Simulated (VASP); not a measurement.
A run of VASP 6.6.1:

INCAR

```
SYSTEM = TmBi
  PREC = Accurate
  ENCUT = 520
  EDIFF = 1E-7
  ISMEAR = -1
  SIGMA = 0.05
  LREAL = .FALSE.
  LASPH = .TRUE.
  NELM = 120
  ALGO = Normal
  ISIF = 2
  LWAVE = .FALSE.
  LCHARG = .TRUE.
  ISPIN = 2
  MAGMOM = 0 2
  LORBIT = 11
  LMAXMIX = 6
  GGA = PE
  LELF = .TRUE.
  LVHAR = .TRUE.
  NBANDS = 30
```

File KPOINTS:

```
regular mesh
0
G
  7 7 7
  0 0 0
```

Contents of POSCAR:

```
TmBi
1.0
    0.0000000000      3.1200419757      3.1200419757
    3.1200419757      0.0000000000      3.1200419757
    3.1200419757      3.1200419757      0.0000000000
Bi Tm
1 1
Direct
    0.0000000000      0.0000000000      0.0000000000
    0.5000000000      0.5000000000      0.5000000000
```

Potentials or basis: VASP PAW PBE potentials, release 64 (Bi_d, Tm).

Run with:

```console
$ cat potpaw_PBE.64/Bi_d/POTCAR potpaw_PBE.64/Tm/POTCAR > POTCAR
$ mpirun -np 1 vasp_std > vasp.out
```

Hardware: 1 thread of Intel(R) Xeon(R) Platinum 8488C (Sapphire Rapids), with other jobs on the host.

Task: How long does it take, and how much memory?

Result: It took 3.1 min on 1 thread of Intel(R) Xeon(R) Platinum 8488C (Sapphire Rapids), on a shared host, peak memory 0.29 GiB. Counts: scf iterations 28, k points 20.
